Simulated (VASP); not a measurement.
# Ti3Ag (P4/mmm) in VASP: further runs

Ti3Ag is run at these levels: PBEsol; tasks: single point.

All numbers are computed with VASP 6.6.1; they aren't measurements. Logs are shortened: lines on timing, memory, paths and dates and some standing lists are left out, and cuts for length are marked.

## (1) The cell of the first run

The structure is tetragonal, space group P4/mmm (No. 123). The conventional cell has a = 4.099 Å, b = 4.099 Å, c = 4.140 Å, α = 90.00°, β = 90.00°, γ = 90.00°. Within 3.8 Å of Ti (site symmetry 4/mmm) lie 4 Ag at 2.90 Å and 8 Ti at 2.91 Å. Ti (site symmetry mmm) has 8 Ti at 2.90 to 2.91 Å and 4 Ag at 2.91 Å within 3.8 Å. Within 3.8 Å of Ag (site symmetry 4/mmm) lie 12 Ti at 2.90 to 2.91 Å.

## (2) Single point, PBEsol

File INCAR:

```
  ALGO = Normal
  EDIFF = 1E-6
  ENCUT = 520
  GGA = PS
  ISIF = 2
  ISMEAR = -1
  LASPH = True
  LCHARG = False
  LREAL = False
  LWAVE = False
  NBANDS = 32
  NELM = 100
  PREC = Accurate
  SIGMA = 0.05
```

File KPOINTS:

```
k-points
0
Gamma
  9 9 9
```

File POSCAR:

```
Ti3Ag
1.0
    4.0988070000      0.0000000000      0.0000000000
    0.0000000000      4.0988070000      0.0000000000
    0.0000000000      0.0000000000      4.1397950700
Ti Ag
3 1
Direct
    0.5000000000      0.5000000000      0.0000000000
    0.5000000000      0.0000000000      0.5000000000
    0.0000000000      0.5000000000      0.5000000000
    0.0000000000      0.0000000000      0.0000000000
```

Potentials or basis: VASP PAW PBE potentials, release 64 (Ti_sv, Ag).

Run with:

```
$ cat potpaw_PBE.64/Ti_sv/POTCAR potpaw_PBE.64/Ag/POTCAR > POTCAR
$ mpirun -np 1 vasp_std > vasp.out
```

OUTCAR:

```text
EDIFF = 1E-6
   ENCUT = 520
   GGA = PS
   ISIF = 2
   ISMEAR = -1
   LASPH = True
   LREAL = False
   NELM = 100
   PREC = Accurate

 ion  position               nearest neighbor table
   1  0.500  0.500  0.000-   4 2.90   4 2.90   4 2.90   4 2.90   3 2.91   2 2.91   3 2.91   2 2.91
                             3 2.91   2 2.91   3 2.91   2 2.91
   2  0.500  0.000  0.500-   3 2.90   3 2.90   3 2.90   3 2.90   4 2.91   1 2.91   1 2.91   1 2.91
                             4 2.91   4 2.91   4 2.91   1 2.91
   3  0.000  0.500  0.500-   2 2.90   2 2.90   2 2.90   2 2.90   4 2.91   1 2.91   4 2.91   4 2.91
                             1 2.91   4 2.91   1 2.91   1 2.91
   4  0.000  0.000  0.000-   1 2.90   1 2.90   1 2.90   1 2.90   3 2.91   2 2.91   3 2.91   3 2.91
                             3 2.91   2 2.91   2 2.91   2 2.91

  LATTYP: Found a simple tetragonal cell.
 ALAT       =     4.0988070000
 C/A-ratio  =     1.0100000000

  Lattice vectors:

 A1 = (   4.0988070000,   0.0000000000,   0.0000000000)
 A2 = (   0.0000000000,   4.0988070000,   0.0000000000)
 A3 = (   0.0000000000,   0.0000000000,   4.1397950700)

Analysis of symmetry for initial positions (statically):
=====================================================================
 Subroutine PRICEL returns:
 Original cell was already a primitive cell.

 Routine SETGRP: Setting up the symmetry group for a
 simple tetragonal supercell.

 Subroutine GETGRP returns: Found 16 space group operations
 (whereof 16 operations were pure point group operations)
 out of a pool of 16 trial point group operations.

The static configuration has the point symmetry D_4h.

Analysis of symmetry for dynamics (positions and initial velocities):
=====================================================================
 Subroutine PRICEL returns:
 Original cell was already a primitive cell.

 Routine SETGRP: Setting up the symmetry group for a
 simple tetragonal supercell.

 Subroutine GETGRP returns: Found 16 space group operations
 (whereof 16 operations were pure point group operations)
 out of a pool of 16 trial point group operations.

The dynamic configuration has the point symmetry D_4h.

 Subroutine INISYM returns: Found 16 space group operations
 (whereof 16 operations are pure point group operations),
 and found     1 'primitive' translations

----------------------------------------------------------------------------------------
[... 95 lines left out ...]
   ENCUT  =  520.0 eV  38.22 Ry    6.18 a.u.   7.62  7.62  7.70*2*pi/ulx,y,z
   NELM   =    100;   NELMIN=  2; NELMDL= -5     # of ELM steps
   EDIFF  = 0.1E-05   stopping-criterion for ELM
   LREAL  =      F    real-space projection
   EDIFFG = 0.1E-04   stopping-criterion for IOM
   NSW    =      0    number of steps for IOM
   IBRION =     -1    ionic relax: 0-MD 1-quasi-New 2-CG
   NFREE  =      0    steps in history (QN), initial steepest desc. (CG)
   ISIF   =      2    stress and relaxation
   ISYM   =      2    0-nonsym 1-usesym 2-fastsym
   POTIM  = 0.5000    time-step for ionic-motion
   TEBEG  =    0.0;   TEEND  =   0.0 temperature during run
   PSTRESS=    0.0 pullay stress
   NELECT =      47.0000    total number of electrons
   NUPDOWN=      -1.0000    fix difference up-down
   EMIN   =  10.00;   EMAX   =-10.00  energy-range for DOS
   EFERMI =   0.00;   METHOD = LEGACY
   ISMEAR =    -1;   SIGMA  =   0.05  broadening in eV -4-tet -1-fermi 0-gaus
   EFERMI_NEDOS =   21; number of points for ismear=-14 and -15
   IALGO  =     38    algorithm
   IMIX   =      4    mixing-type and parameters
     AMIX     =   0.40;   BMIX     =  1.00
     AMIX_MAG =   1.60;   BMIX_MAG =  1.00
  volume/ion in A,a.u.               =      17.39       117.34
  Fermi-wavevector in a.u.,A,eV,Ry     =   1.436623  2.714824 28.080874  2.063886
  Thomas-Fermi vector in A             =   2.555791
   LORBIT       =      0    0 simple, 1 ext, 2 COOP (PROOUT), +10 PAW based schemes
   GGA     = PS    functional components
   LHFCALC =     F    Hartree Fock is set to
   AEXX    =    0.0000 exact exchange contribution
   IVDW    =     0    specifies the selected vdW correction
   LEPSILON=     F    determine dielectric tensor
   LRPA    =     F    only Hartree local field effects (RPA)
 non-spin polarized calculation
  energy-cutoff  :      520.00
  volume of cell :       69.55
 maximum number of plane-waves:      1891
   NGX = 15   NGY = 15   NGZ = 15

 number of electron      47.0000027 magnetization

 Free energy of the ion-electron system (eV)
  ---------------------------------------------------
  ext. energy  EPLUGINS =         0.00000000
  ---------------------------------------------------
  free energy    TOTEN  =       -28.00365313 eV

  energy without entropy =      -27.93561921  energy(sigma->0) =      -27.96963617

 E-fermi :   8.1124     XC(G=0): -11.8076

 val. band max:        8.1116110206   @ k =   0.4444   0.2222   0.4444
 cond. band min:       8.1124855184   @ k =   0.2222   0.0000   0.3333
 fundamental gap:      0.0008744978
 Fermi energy:         8.1123529648

 k-point     1 :       0.0000    0.0000    0.0000
  band No.  band energies     occupation
      1     -48.4290      2.00000
      2     -48.3137      2.00000
      3     -48.2981      2.00000
      4     -24.9339      2.00000
      5     -24.9303      2.00000
      6     -24.9303      2.00000
[... 829 lines left out ...]
     31      10.3063      0.00000
     32      10.4748      0.00000

 [... further k-points ...]

------------------------ aborting loop because EDIFF is reached ----------------------------------------

  FORCE on cell =-STRESS in cart. coord.  units (eV):
  Direction    XX          YY          ZZ          XY          YZ          ZX
  --------------------------------------------------------------------------------------
  -------------------------------------------------------------------------------------
  Total       -2.6803329     -2.6803329     -2.8843424      0.0000000      0.0000000     -0.0000000
  in kB      -61.7455317    -61.7455317    -66.4452002      0.0000000      0.0000000     -0.0000000
  external PRESSURE =     -63.3120879 kB  Pullay stress =       0.0000000 kB

 VOLUME and BASIS-vectors are now :
 -----------------------------------------------------------------------------
  energy-cutoff  :      520.00
  volume of cell :       69.55
      direct lattice vectors                 reciprocal lattice vectors
     4.098807000  0.000000000  0.000000000     0.243973429  0.000000000  0.000000000
     0.000000000  4.098807000  0.000000000     0.000000000  0.243973429  0.000000000
     0.000000000  0.000000000  4.139795070     0.000000000  0.000000000  0.241557851

 POSITION                                       TOTAL-FORCE (eV/Angst)
 -----------------------------------------------------------------------------------
      2.04940      2.04940      0.00000         0.000000      0.000000      0.000000
      2.04940      0.00000      2.06990         0.000000      0.000000      0.000000
      0.00000      2.04940      2.06990         0.000000      0.000000      0.000000
      0.00000      0.00000      0.00000         0.000000      0.000000      0.000000
 -----------------------------------------------------------------------------------
    total drift:                                0.000000      0.000000     -0.000000

  FREE ENERGIE OF THE ION-ELECTRON SYSTEM (eV)
  ---------------------------------------------------
  free  energy   TOTEN  =       -28.0036531347 eV

  energy  without entropy=      -27.9356192109  energy(sigma->0) =      -27.96963617
```

OSZICAR:

```text
N       E                     dE             d eps       ncg     rms          rms(c)
DAV:   1     0.573147131214E+03    0.57315E+03   -0.23194E+04  4864   0.174E+03
DAV:   2     0.308162172535E+02   -0.54233E+03   -0.52556E+03  4944   0.522E+02
DAV:   3    -0.270120259033E+02   -0.57828E+02   -0.55814E+02  8016   0.148E+02
DAV:   4    -0.323276127013E+02   -0.53156E+01   -0.52606E+01  7056   0.424E+01
DAV:   5    -0.325901360144E+02   -0.26252E+00   -0.26235E+00  6696   0.769E+00    0.162E+01
DAV:   6    -0.280702215884E+02    0.45199E+01   -0.17202E+01  5512   0.335E+01    0.494E+00
DAV:   7    -0.280375980166E+02    0.32624E-01   -0.16295E+00  7336   0.983E+00    0.291E+00
DAV:   8    -0.280474301584E+02   -0.98321E-02   -0.52599E-01  6552   0.776E+00    0.304E+00
DAV:   9    -0.280044347778E+02    0.42995E-01   -0.30944E-01  6448   0.458E+00    0.184E+00
DAV:  10    -0.280046840240E+02   -0.24925E-03   -0.77655E-02  5792   0.293E+00    0.319E-01
DAV:  11    -0.280032711927E+02    0.14128E-02   -0.16740E-02  7120   0.900E-01    0.137E-01
DAV:  12    -0.280036033295E+02   -0.33214E-03   -0.15900E-03  6536   0.257E-01    0.586E-02
DAV:  13    -0.280036562390E+02   -0.52909E-04   -0.18896E-04  7120   0.876E-02    0.245E-02
DAV:  14    -0.280036530318E+02    0.32072E-05   -0.26909E-05  6504   0.365E-02    0.887E-03
DAV:  15    -0.280036531347E+02   -0.10287E-06   -0.32610E-06  5048   0.147E-02
   1 F= -.28003653E+02 E0= -.27969636E+02  d E =-.680339E-01
```

Wall time 1.8 min (1 thread of AMD EPYC 7R13 (Zen 3), shared host); peak memory 0.24 GiB.

Results:

```
Free energy            : -28.0037 eV
Pressure               : -6.3 GPa
Band gap on the k mesh : zero (an odd number of electrons rules out a gap without spin polarisation)
```

Caveat: the cell stands under tension; the PAW data sets were made with another functional, which shifts forces and pressure a little.

## (3) Single point, PBEsol

This run uses another cell than the first one, of 17.56 Å³/atom.

File INCAR:

```
PREC     = Accurate       # precision mode
ENCUT    = 520            # plane-wave cutoff, eV
EDIFF    = 1E-6           # SCF threshold, eV
ISMEAR   = -1             # smearing method
SIGMA    = 0.05           # smearing width, eV
LREAL    = F              # projectors in reciprocal space
LASPH    = T              # aspherical terms in the spheres
NELM     = 80             # most SCF steps
ALGO     = Normal         # electronic algorithm
ISIF     = 2              # what is computed and relaxed
LWAVE    = F              # write WAVECAR
LCHARG   = F              # write CHGCAR
GGA      = PS             # functional
NBANDS   = 32             # bands
```

File KPOINTS:

```
Automatic mesh
0
Gamma
  9 9 9
```

Changes to POSCAR since step 2:

```diff
@@ -4,3 +4,3 @@
     0.0000000000      4.0988070000      0.0000000000
-    0.0000000000      0.0000000000      4.1397950700
+    0.0000000000      0.0000000000      4.1807831400
 Ti Ag
```

Potentials or basis: VASP PAW PBE potentials, release 64 (Ti_sv, Ag).

Run with:

```
$ cat potpaw_PBE.64/Ti_sv/POTCAR potpaw_PBE.64/Ag/POTCAR > POTCAR
$ mpirun -np 1 vasp_std > vasp.out
```

OUTCAR:

```text
PREC = Accurate
   ENCUT = 520
   EDIFF = 1E-6
   ISMEAR = -1
   LREAL = F
   LASPH = T
   NELM = 80
   ISIF = 2
   GGA = PS

 ion  position               nearest neighbor table
   1  0.500  0.500  0.000-   4 2.90   4 2.90   4 2.90   4 2.90
   2  0.500  0.000  0.500-   3 2.90   3 2.90   3 2.90   3 2.90   4 2.93   4 2.93   4 2.93   4 2.93

   3  0.000  0.500  0.500-   2 2.90   2 2.90   2 2.90   2 2.90   4 2.93   4 2.93   4 2.93   4 2.93

   4  0.000  0.000  0.000-   1 2.90   1 2.90   1 2.90   1 2.90   3 2.93   2 2.93   3 2.93   3 2.93
                             3 2.93   2 2.93   2 2.93   2 2.93

  LATTYP: Found a simple tetragonal cell.
 ALAT       =     4.0988070000
 C/A-ratio  =     1.0200000000

  Lattice vectors:

 A1 = (   4.0988070000,   0.0000000000,   0.0000000000)
 A2 = (   0.0000000000,   4.0988070000,   0.0000000000)
 A3 = (   0.0000000000,   0.0000000000,   4.1807831400)

Analysis of symmetry for initial positions (statically):
=====================================================================
[... 172 lines left out ...]

  energy without entropy =      -27.90413812  energy(sigma->0) =      -27.93840931

 E-fermi :   8.0031     XC(G=0): -11.7576

 val. band max:        8.0006327629   @ k =   0.3333   0.3333   0.3333
 cond. band min:       8.0053630672   @ k =   0.3333   0.3333   0.1111
 fundamental gap:      0.0047303043
 Fermi energy:         8.0031128313

 k-point     1 :       0.0000    0.0000    0.0000
  band No.  band energies     occupation
      1     -48.5600      2.00000
      2     -48.4535      2.00000
      3     -48.4241      2.00000
      4     -25.0591      2.00000
      5     -25.0523      2.00000
      6     -25.0523      2.00000
[... 829 lines left out ...]
     31      10.1683      0.00000
     32      10.3341      0.00000

 [... further k-points ...]

------------------------ aborting loop because EDIFF is reached ----------------------------------------

  FORCE on cell =-STRESS in cart. coord.  units (eV):
  Direction    XX          YY          ZZ          XY          YZ          ZX
  --------------------------------------------------------------------------------------
  -------------------------------------------------------------------------------------
  Total       -3.0473344     -3.0473344     -3.4672597      0.0000000      0.0000000      0.0000000
  in kB      -69.5117326    -69.5117326    -79.0905095      0.0000000      0.0000000      0.0000000
  external PRESSURE =     -72.7046582 kB  Pullay stress =       0.0000000 kB

 VOLUME and BASIS-vectors are now :
 -----------------------------------------------------------------------------
  energy-cutoff  :      520.00
  volume of cell :       70.24
      direct lattice vectors                 reciprocal lattice vectors
     4.098807000  0.000000000  0.000000000     0.243973429  0.000000000  0.000000000
     0.000000000  4.098807000  0.000000000     0.000000000  0.243973429  0.000000000
     0.000000000  0.000000000  4.180783140     0.000000000  0.000000000  0.239189637

 POSITION                                       TOTAL-FORCE (eV/Angst)
 -----------------------------------------------------------------------------------
      2.04940      2.04940      0.00000         0.000000      0.000000      0.000000
      2.04940      0.00000      2.09039         0.000000      0.000000      0.000000
      0.00000      2.04940      2.09039         0.000000      0.000000      0.000000
      0.00000      0.00000      0.00000         0.000000      0.000000      0.000000
 -----------------------------------------------------------------------------------
    total drift:                                0.000000      0.000000     -0.000000

  FREE ENERGIE OF THE ION-ELECTRON SYSTEM (eV)
  ---------------------------------------------------
  free  energy   TOTEN  =       -27.9726804971 eV

  energy  without entropy=      -27.9041381153  energy(sigma->0) =      -27.93840931
```

OSZICAR:

```text
N       E                     dE             d eps       ncg     rms          rms(c)
DAV:   1     0.571386846051E+03    0.57139E+03   -0.23147E+04  4848   0.174E+03
DAV:   2     0.307950281750E+02   -0.54059E+03   -0.52353E+03  4896   0.521E+02
DAV:   3    -0.269335475866E+02   -0.57729E+02   -0.55808E+02  8088   0.148E+02
DAV:   4    -0.323436961128E+02   -0.54101E+01   -0.53403E+01  7080   0.422E+01
DAV:   5    -0.325912734921E+02   -0.24758E+00   -0.24732E+00  6776   0.753E+00    0.161E+01
DAV:   6    -0.280413096545E+02    0.45500E+01   -0.17467E+01  5648   0.336E+01    0.487E+00
DAV:   7    -0.280693556591E+02   -0.28046E-01   -0.18056E+00  7360   0.117E+01    0.366E+00
DAV:   8    -0.280091895646E+02    0.60166E-01   -0.77652E-01  7136   0.712E+00    0.300E+00
DAV:   9    -0.279718079217E+02    0.37382E-01   -0.28646E-01  6304   0.440E+00    0.178E+00
DAV:  10    -0.279734531829E+02   -0.16453E-02   -0.71830E-02  5544   0.271E+00    0.301E-01
DAV:  11    -0.279722926137E+02    0.11606E-02   -0.14698E-02  6912   0.815E-01    0.141E-01
DAV:  12    -0.279726396287E+02   -0.34701E-03   -0.14172E-03  6704   0.250E-01    0.568E-02
DAV:  13    -0.279726810501E+02   -0.41421E-04   -0.19461E-04  7112   0.119E-01    0.233E-02
DAV:  14    -0.279726813378E+02   -0.28770E-06   -0.29272E-05  6544   0.508E-02    0.126E-02
DAV:  15    -0.279726804971E+02    0.84072E-06   -0.69469E-06  5824   0.258E-02
   1 F= -.27972680E+02 E0= -.27938409E+02  d E =-.685424E-01
```

stdout:

```text
POSCAR found type information on POSCAR TiAg
 POSCAR found :  2 types and       4 ions
 scaLAPACK will be used
 -----------------------------------------------------------------------------
|                                                                             |
|                                                                             |
|     You enforced a specific xc type in the INCAR file but a different       |
|     I HOPE YOU KNOW WHAT YOU ARE DOING!                                     |
|                                                                             |
 -----------------------------------------------------------------------------

 LDA part: xc-table for (Slater+PW92), standard interpolation
 POSCAR, INCAR and KPOINTS ok, starting setup
 FFT: planning ... GRIDC
 FFT: planning ... GRID_SOFT
 FFT: planning ... GRID
 WAVECAR not read
 entering main loop
```

It took 1.8 min on 1 thread of AMD EPYC 7R13 (Zen 3), shared host; peak memory 0.25 GiB.

Results:

```
Free energy            : -27.9727 eV
Pressure               : -7.3 GPa
Band gap on the k mesh : zero (an odd number of electrons rules out a gap without spin polarisation)
```

Levels at points of the mesh, in eV from the Fermi level:
| k point | band 20 | band 21 | band 22 | band 23 | band 24 | band 25 | band 26 | band 27 | band 28 | band 29 |
| --- | --- | --- | --- | --- | --- | --- | --- | --- | --- | --- |
| (0.00, 0.00, 0.00) | -0.51 | -0.49 | -0.49 | -0.13 | -0.03 | 2.15 | 2.21 | 2.22 | 2.22 | 2.50 |

Caveat: the cell stands under tension; the PAW data sets were made with another functional, which shifts forces and pressure a little.

(Continued in part 2 of 2.)
